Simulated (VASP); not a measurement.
# MgAu (Pm-3m) in VASP: notebook

MgAu is run at these levels: PBEsol; tasks: single point.

All numbers are computed with VASP 6.6.1; they aren't measurements. Logs are shortened: lines on timing, memory, paths and dates and some standing lists are left out, and cuts for length are marked.

## (1) The cell of the first run

It takes space group Pm-3m (No. 221, cubic). Conventional cell: a = 3.259 Å, b = 3.259 Å, c = 3.259 Å, α = 90.00°, β = 90.00°, γ = 90.00°. Mg (site symmetry m-3m) has 8 Au at 2.82 Å and 6 Mg at 3.26 Å within 3.7 Å. Within 3.7 Å of Au (site symmetry m-3m) lie 8 Mg at 2.82 Å and 6 Au at 3.26 Å.

## (2) Single point, PBEsol

Contents of INCAR:

```
PREC = Accurate ; ENCUT = 520
EDIFF = 1E-6 ; ISMEAR = -1
SIGMA = 0.1 ; LREAL = F
LASPH = T ; NELM = 80
ALGO = Normal ; ISIF = 2
LWAVE = F ; LCHARG = F
GGA = PS ; NBANDS = 14
```

Contents of KPOINTS:

```
Automatic mesh
0
Gamma
  14 14 14
```

Contents of POSCAR:

```
MgAu
1.0
    3.2590000000      0.0000000000      0.0000000000
    0.0000000000      3.2590000000      0.0000000000
    0.0000000000      0.0000000000      3.2590000000
Mg Au
1 1
Direct
    0.5000000000      0.5000000000      0.5000000000
    0.0000000000      0.0000000000      0.0000000000
```

Potentials or basis: VASP PAW PBE potentials, release 64 (Mg, Au).

The run is started by

```sh
cat potpaw_PBE.64/Mg/POTCAR potpaw_PBE.64/Au/POTCAR > POTCAR
mpirun -np 1 vasp_std > vasp.out
```

OUTCAR:

```text
PREC = Accurate
   ENCUT = 520
   EDIFF = 1E-6
   ISMEAR = -1
   LREAL = F
   LASPH = T
   NELM = 80
   ISIF = 2
   GGA = PS

 ion  position               nearest neighbor table
   1  0.500  0.500  0.500-   2 2.82   2 2.82   2 2.82   2 2.82   2 2.82   2 2.82   2 2.82   2 2.82

   2  0.000  0.000  0.000-   1 2.82   1 2.82   1 2.82   1 2.82   1 2.82   1 2.82   1 2.82   1 2.82

  LATTYP: Found a simple cubic cell.
 ALAT       =     3.2590000000

  Lattice vectors:

 A1 = (   3.2590000000,   0.0000000000,   0.0000000000)
 A2 = (   0.0000000000,   3.2590000000,   0.0000000000)
 A3 = (   0.0000000000,   0.0000000000,   3.2590000000)

Analysis of symmetry for initial positions (statically):
=====================================================================
 Subroutine PRICEL returns:
 Original cell was already a primitive cell.

 Routine SETGRP: Setting up the symmetry group for a
 simple cubic supercell.

 Subroutine GETGRP returns: Found 48 space group operations
 (whereof 48 operations were pure point group operations)
 out of a pool of 48 trial point group operations.

The static configuration has the point symmetry O_h .

Analysis of symmetry for dynamics (positions and initial velocities):
=====================================================================
 Subroutine PRICEL returns:
 Original cell was already a primitive cell.

 Routine SETGRP: Setting up the symmetry group for a
 simple cubic supercell.

 Subroutine GETGRP returns: Found 48 space group operations
 (whereof 48 operations were pure point group operations)
 out of a pool of 48 trial point group operations.

The dynamic configuration has the point symmetry O_h .

 Subroutine INISYM returns: Found 48 space group operations
 (whereof 48 operations are pure point group operations),
 and found     1 'primitive' translations

----------------------------------------------------------------------------------------

                                     Primitive cell

  volume of cell :      34.6141

  direct lattice vectors                    reciprocal lattice vectors
     3.259000000  0.000000000  0.000000000     0.306842590  0.000000000  0.000000000
     0.000000000  3.259000000  0.000000000     0.000000000  0.306842590  0.000000000
     0.000000000  0.000000000  3.259000000     0.000000000  0.000000000  0.306842590

  length of vectors
     3.259000000  3.259000000  3.259000000     0.306842590  0.306842590  0.306842590

  position of ions in fractional coordinates (direct lattice)
     0.500000000  0.500000000  0.500000000
     0.000000000  0.000000000  0.000000000

  ion indices of the primitive-cell ions
   primitive index   ion index
                 1           1
                 2           2

----------------------------------------------------------------------------------------

 KPOINTS: Automatic mesh

Automatic generation of k-mesh.
 Grid dimensions read from file:
 generate k-points for:   14   14   14

 Generating k-lattice:

  Cartesian coordinates                     Fractional coordinates (reciprocal lattice)
     0.021917328  0.000000000  0.000000000     0.071428571  0.000000000  0.000000000
     0.000000000  0.021917328  0.000000000     0.000000000  0.071428571  0.000000000
     0.000000000  0.000000000  0.021917328     0.000000000  0.000000000  0.071428571

  Length of vectors
     0.021917328  0.021917328  0.021917328

  Shift w.r.t. Gamma in fractional coordinates (k-lattice)
     0.000000000  0.000000000  0.000000000

 Subroutine IBZKPT returns following result:
 ===========================================

 Found    120 irreducible k-points:

 Following reciprocal coordinates:
            Coordinates               Weight
  0.000000  0.000000  0.000000      1.000000
  0.071429  0.000000  0.000000      6.000000
  0.142857  0.000000  0.000000      6.000000
  0.214286  0.000000  0.000000      6.000000
  0.285714  0.000000  0.000000      6.000000
  0.357143  0.000000  0.000000      6.000000
[... 16 lines left out ...]
  0.285714  0.214286  0.000000     24.000000
  0.357143  0.214286  0.000000     24.000000
 [... further k-points ...]
   k-points           NKPTS =    120   k-points in BZ     NKDIM =    120   number of bands    NBANDS=     14
   number of dos      NEDOS =    301   number of ions     NIONS =      2
   total plane-waves  NPLWV =  13824
   dimension x,y,z NGX =    24 NGY =   24 NGZ =   24
   dimension x,y,z NGXF=    48 NGYF=   48 NGZF=   48
   ions per type =               1   1
   NGX,Y,Z   is equivalent  to a cutoff of  12.24, 12.24, 12.24 a.u.
   NGXF,Y,Z  is equivalent  to a cutoff of  24.49, 24.49, 24.49 a.u.
 SYSTEM =  unknown system
   PREC   = accura    normal or accurate (medium, high low for compatibility)
   ISTART =      0    job   : 0-new  1-cont  2-samecut
   ICHARG =      2    charge: 1-file 2-atom 10-const
   ISPIN  =      1    spin polarized calculation?
   LNONCOLLINEAR =      F non collinear calculations
   LSORBIT =      F    spin-orbit coupling
   LASPH  =      T    aspherical Exc in radial PAW
   ENCUT  =  520.0 eV  38.22 Ry    6.18 a.u.   6.06  6.06  6.06*2*pi/ulx,y,z
   NELM   =     80;   NELMIN=  2; NELMDL= -5     # of ELM steps
   EDIFF  = 0.1E-05   stopping-criterion for ELM
   LREAL  =      F    real-space projection
   EDIFFG = 0.1E-04   stopping-criterion for IOM
   NSW    =      0    number of steps for IOM
   IBRION =     -1    ionic relax: 0-MD 1-quasi-New 2-CG
   NFREE  =      0    steps in history (QN), initial steepest desc. (CG)
   ISIF   =      2    stress and relaxation
   ISYM   =      2    0-nonsym 1-usesym 2-fastsym
   POTIM  = 0.5000    time-step for ionic-motion
   TEBEG  =    0.0;   TEEND  =   0.0 temperature during run
   PSTRESS=    0.0 pullay stress
   NELECT =      13.0000    total number of electrons
   NUPDOWN=      -1.0000    fix difference up-down
   EMIN   =  10.00;   EMAX   =-10.00  energy-range for DOS
   EFERMI =   0.00;   METHOD = LEGACY
   ISMEAR =    -1;   SIGMA  =   0.10  broadening in eV -4-tet -1-fermi 0-gaus
   EFERMI_NEDOS =   21; number of points for ismear=-14 and -15
   IALGO  =     38    algorithm
   IMIX   =      4    mixing-type and parameters
     AMIX     =   0.40;   BMIX     =  1.00
     AMIX_MAG =   1.60;   BMIX_MAG =  1.00
  volume/ion in A,a.u.               =      17.31       116.79
  Fermi-wavevector in a.u.,A,eV,Ry     =   1.181150  2.232049 18.981685  1.395114
  Thomas-Fermi vector in A             =   2.317429
   LORBIT       =      0    0 simple, 1 ext, 2 COOP (PROOUT), +10 PAW based schemes
   GGA     = PS    functional components
   LHFCALC =     F    Hartree Fock is set to
   AEXX    =    0.0000 exact exchange contribution
   IVDW    =     0    specifies the selected vdW correction
   LEPSILON=     F    determine dielectric tensor
   LRPA    =     F    only Hartree local field effects (RPA)
 non-spin polarized calculation
  energy-cutoff  :      520.00
  volume of cell :       34.61
 maximum number of plane-waves:       952
   NGX = 13   NGY = 13   NGZ = 13

 number of electron      12.9999996 magnetization

 Free energy of the ion-electron system (eV)
  ---------------------------------------------------
  ext. energy  EPLUGINS =         0.00000000
  ---------------------------------------------------
  free energy    TOTEN  =        -6.86886116 eV

  energy without entropy =       -6.85172742  energy(sigma->0) =       -6.86029429

 E-fermi :   6.7215     XC(G=0): -11.1220

 val. band max:        6.6749129829   @ k =   0.5000   0.5000   0.2857
 cond. band min:       6.7487215509   @ k =   0.3571   0.3571   0.0000
 fundamental gap:      0.0738085680
 Fermi energy:         6.7215008944

 k-point     1 :       0.0000    0.0000    0.0000
  band No.  band energies     occupation
      1      -2.4165      2.00000
      2       0.9320      2.00000
      3       0.9320      2.00000
      4       2.7072      2.00000
      5       2.7072      2.00000
      6       2.7072      2.00000
      7      12.1523      0.00000
      8      12.1523      0.00000
      9      12.1523      0.00000
     10      15.6634      0.00000
     11      15.6634      0.00000
     12      16.9624      0.00000
     13      24.2062      0.00000
     14      24.2062      0.00000

 k-point     2 :       0.0714    0.0000    0.0000
  band No.  band energies     occupation
      1      -2.3345      2.00000
      2       0.9456      2.00000
      3       0.9710      2.00000
      4       2.6680      2.00000
      5       2.6680      2.00000
      6       2.7115      2.00000
      7      11.4191      0.00000
      8      12.2648      0.00000
      9      12.2648      0.00000
     10      15.5890      0.00000
     11      16.0554      0.00000
     12      17.4472      0.00000
     13      23.8725      0.00000
     14      23.8777      0.00000

 k-point     3 :       0.1429    0.0000    0.0000
  band No.  band energies     occupation
      1      -2.0936      2.00000
      2       0.9838      2.00000
      3       1.0852      2.00000
      4       2.5611      2.00000
      5       2.5611      2.00000
      6       2.7239      2.00000
      7      10.0059      0.00000
      8      12.5890      0.00000
      9      12.5890      0.00000
     10      15.3820      0.00000
     11      16.4054      0.00000
     12      18.9372      0.00000
     13      22.9760      0.00000
     14      22.9760      0.00000

 k-point     4 :       0.2143    0.0000    0.0000
  band No.  band energies     occupation
      1      -1.7125      2.00000
      2       1.0400      2.00000
      3       1.2679      2.00000
      4       2.4137      2.00000
      5       2.4137      2.00000
      6       2.7417      2.00000
      7       8.5010      0.00000
      8      13.0890      0.00000
      9      13.0890      0.00000
     10      15.0874      0.00000
     11      16.6759      0.00000
     12      20.8475      0.00000
     13      21.8545      0.00000
     14      21.8545      0.00000

 k-point     5 :       0.2857    0.0000    0.0000
  band No.  band energies     occupation
      1      -1.2293      2.00000
      2       1.1038      2.00000
      3       1.5134      2.00000
      4       2.2586      2.00000
      5       2.2586      2.00000
      6       2.7617      2.00000
      7       7.0597      0.06574
      8      13.7137      0.00000
      9      13.7137      0.00000
     10      14.7670      0.00000
     11      16.9977      0.00000
[... 276 lines left out ...]
 k-point    22 :       0.2143    0.2143    0.0000
  band No.  band energies     occupation
      1      -1.0264      2.00000
      2       1.2146      2.00000
      3       1.5226      2.00000
      4       2.0996      2.00000
      5       2.4331      2.00000
      6       2.4720      2.00000
      7       9.0617      0.00000
      8       9.5095      0.00000
      9      14.0732      0.00000
     10      15.2399      0.00000
     11      18.8157      0.00000
     12      19.7856      0.00000
     13      21.7205      0.00000
     14      21.7576      0.00000

 k-point    23 :       0.2857    0.2143    0.0000
  band No.  band energies     occupation
      1      -0.5696      2.00000
      2       1.2424      2.00000
      3       1.6824      2.00000
      4       2.0879      2.00000
      5       2.2971      2.00000
      6       2.4769      2.00000
      7       7.7646      0.00006
      8       9.8767      0.00000
      9      14.7375      0.00000
     10      14.8021      0.00000
     11      18.0682      0.00000
     12      20.2879      0.00000
     13      20.7548      0.00000
     14      22.0114      0.00000

 k-point    24 :       0.3571    0.2143    0.0000
  band No.  band energies     occupation
      1      -0.0975      2.00000
      2       1.2049      2.00000
      3       1.6611      2.00000
      4       2.1666      2.00000
      5       2.4655      2.00000
      6       2.4958      2.00000
      7       6.3992      1.92338
      8      10.4855      0.00000
      9      14.1493      0.00000
     10      15.4812      0.00000
     11      17.5653      0.00000
     12      19.7470      0.00000
     13      20.2796      0.00000
     14      21.9898      0.00000

 [... further k-points ...]

------------------------ aborting loop because EDIFF is reached ----------------------------------------

  FORCE on cell =-STRESS in cart. coord.  units (eV):
  Direction    XX          YY          ZZ          XY          YZ          ZX
  --------------------------------------------------------------------------------------
  -------------------------------------------------------------------------------------
  Total       -0.0609920     -0.0609920     -0.0609920      0.0000000      0.0000000     -0.0000000
  in kB       -2.8231282     -2.8231282     -2.8231282      0.0000000      0.0000000     -0.0000000
  external PRESSURE =      -2.8231282 kB  Pullay stress =       0.0000000 kB

 VOLUME and BASIS-vectors are now :
 -----------------------------------------------------------------------------
  energy-cutoff  :      520.00
  volume of cell :       34.61
      direct lattice vectors                 reciprocal lattice vectors
     3.259000000  0.000000000  0.000000000     0.306842590  0.000000000  0.000000000
     0.000000000  3.259000000  0.000000000     0.000000000  0.306842590  0.000000000
     0.000000000  0.000000000  3.259000000     0.000000000  0.000000000  0.306842590

 POSITION                                       TOTAL-FORCE (eV/Angst)
 -----------------------------------------------------------------------------------
      1.62950      1.62950      1.62950         0.000000      0.000000      0.000000
      0.00000      0.00000      0.00000         0.000000      0.000000      0.000000
 -----------------------------------------------------------------------------------
    total drift:                                0.000000      0.000000      0.000000

  FREE ENERGIE OF THE ION-ELECTRON SYSTEM (eV)
  ---------------------------------------------------
  free  energy   TOTEN  =        -6.8688611581 eV

  energy  without entropy=       -6.8517274184  energy(sigma->0) =       -6.86029429
```

Wall time 13 s (1 thread of Intel Xeon Platinum 8488C (Sapphire Rapids), shared host); peak memory 0.18 GiB.

What came out:

```yaml
Free_energy: -6.8689 eV
Pressure: -0.3 GPa
Band_gap_on_the_k_mesh: zero (an odd number of electrons rules out a gap without spin polarisation)
```

Caveat: the PAW data sets were made with another functional, which shifts forces and pressure a little; spin-orbit coupling is left out, which moves the levels of the heavy elements.

## (3) Single point, PBEsol

Contents of INCAR:

```
SYSTEM = MgAu
PREC = Accurate
ENCUT = 520
EDIFF = 1E-7
ISMEAR = -1
SIGMA = 0.1
LREAL = .FALSE.
LASPH = .TRUE.
NELM = 100
ALGO = Normal
ISIF = 2
LWAVE = .FALSE.
LCHARG = .FALSE.
GGA = PS
NBANDS = 14
```

Contents of KPOINTS:

```
Automatic mesh
0
G
  14 14 14
  0 0 0
```

POSCAR is that of step 2.

Potentials or basis: VASP PAW PBE potentials, release 64 (Mg, Au).

The run is started by

```sh
cat potpaw_PBE.64/Mg/POTCAR potpaw_PBE.64/Au/POTCAR > POTCAR
mpirun -np 1 vasp_std > vasp.out
```

OUTCAR:

```text
SYSTEM = MgAu
   PREC = Accurate
   ENCUT = 520
   EDIFF = 1E-7
   ISMEAR = -1
   LREAL = .FALSE.
   LASPH = .TRUE.
   NELM = 100
   ISIF = 2
   GGA = PS

 ion  position               nearest neighbor table
   1  0.500  0.500  0.500-   2 2.82   2 2.82   2 2.82   2 2.82   2 2.82   2 2.82   2 2.82   2 2.82

   2  0.000  0.000  0.000-   1 2.82   1 2.82   1 2.82   1 2.82   1 2.82   1 2.82   1 2.82   1 2.82

  LATTYP: Found a simple cubic cell.
 ALAT       =     3.2590000000

[... 595 lines left out ...]

------------------------ aborting loop because EDIFF is reached ----------------------------------------

  FORCE on cell =-STRESS in cart. coord.  units (eV):
  Direction    XX          YY          ZZ          XY          YZ          ZX
  --------------------------------------------------------------------------------------
  -------------------------------------------------------------------------------------
  Total       -0.0610679     -0.0610679     -0.0610679     -0.0000000     -0.0000000      0.0000000
  in kB       -2.8266394     -2.8266394     -2.8266394     -0.0000000     -0.0000000      0.0000000
  external PRESSURE =      -2.8266394 kB  Pullay stress =       0.0000000 kB

 VOLUME and BASIS-vectors are now :
 -----------------------------------------------------------------------------
  energy-cutoff  :      520.00
  volume of cell :       34.61
      direct lattice vectors                 reciprocal lattice vectors
     3.259000000  0.000000000  0.000000000     0.306842590  0.000000000  0.000000000
     0.000000000  3.259000000  0.000000000     0.000000000  0.306842590  0.000000000
     0.000000000  0.000000000  3.259000000     0.000000000  0.000000000  0.306842590

 POSITION                                       TOTAL-FORCE (eV/Angst)
 -----------------------------------------------------------------------------------
      1.62950      1.62950      1.62950         0.000000      0.000000      0.000000
      0.00000      0.00000      0.00000         0.000000      0.000000      0.000000
 -----------------------------------------------------------------------------------
    total drift:                                0.000000      0.000000      0.000000

  FREE ENERGIE OF THE ION-ELECTRON SYSTEM (eV)
  ---------------------------------------------------
  free  energy   TOTEN  =        -6.8688611086 eV

  energy  without entropy=       -6.8517273965  energy(sigma->0) =       -6.86029425
```

Wall time 14 s (1 thread of Intel Xeon Platinum 8488C (Sapphire Rapids), shared host); peak memory 0.18 GiB.

What came out:

```
Free energy            : -6.8689 eV
Pressure               : -0.3 GPa
Band gap on the k mesh : zero (an odd number of electrons rules out a gap without spin polarisation)
```

Levels at points of the mesh, in eV from the Fermi level:
| k point | band 3 | band 4 | band 5 | band 6 | band 7 | band 8 | band 9 | band 10 |
| --- | --- | --- | --- | --- | --- | --- | --- | --- |
| (0.00, 0.00, 0.00) | -5.79 | -4.01 | -4.01 | -4.01 | 5.43 | 5.43 | 5.43 | 8.94 |
| (0.50, 0.00, 0.00) | -4.72 | -4.72 | -4.26 | -3.92 | -2.53 | 7.50 | 8.56 | 8.56 |
| (0.50, 0.50, 0.00) | -4.61 | -4.61 | -3.28 | -1.32 | -1.32 | -0.58 | 4.02 | 11.53 |
| (0.50, 0.50, 0.50) | -5.89 | -3.24 | -3.24 | 1.98 | 1.98 | 1.98 | 2.56 | 4.89 |

Caveat: the PAW data sets were made with another functional, which shifts forces and pressure a little; spin-orbit coupling is left out, which moves the levels of the heavy elements.
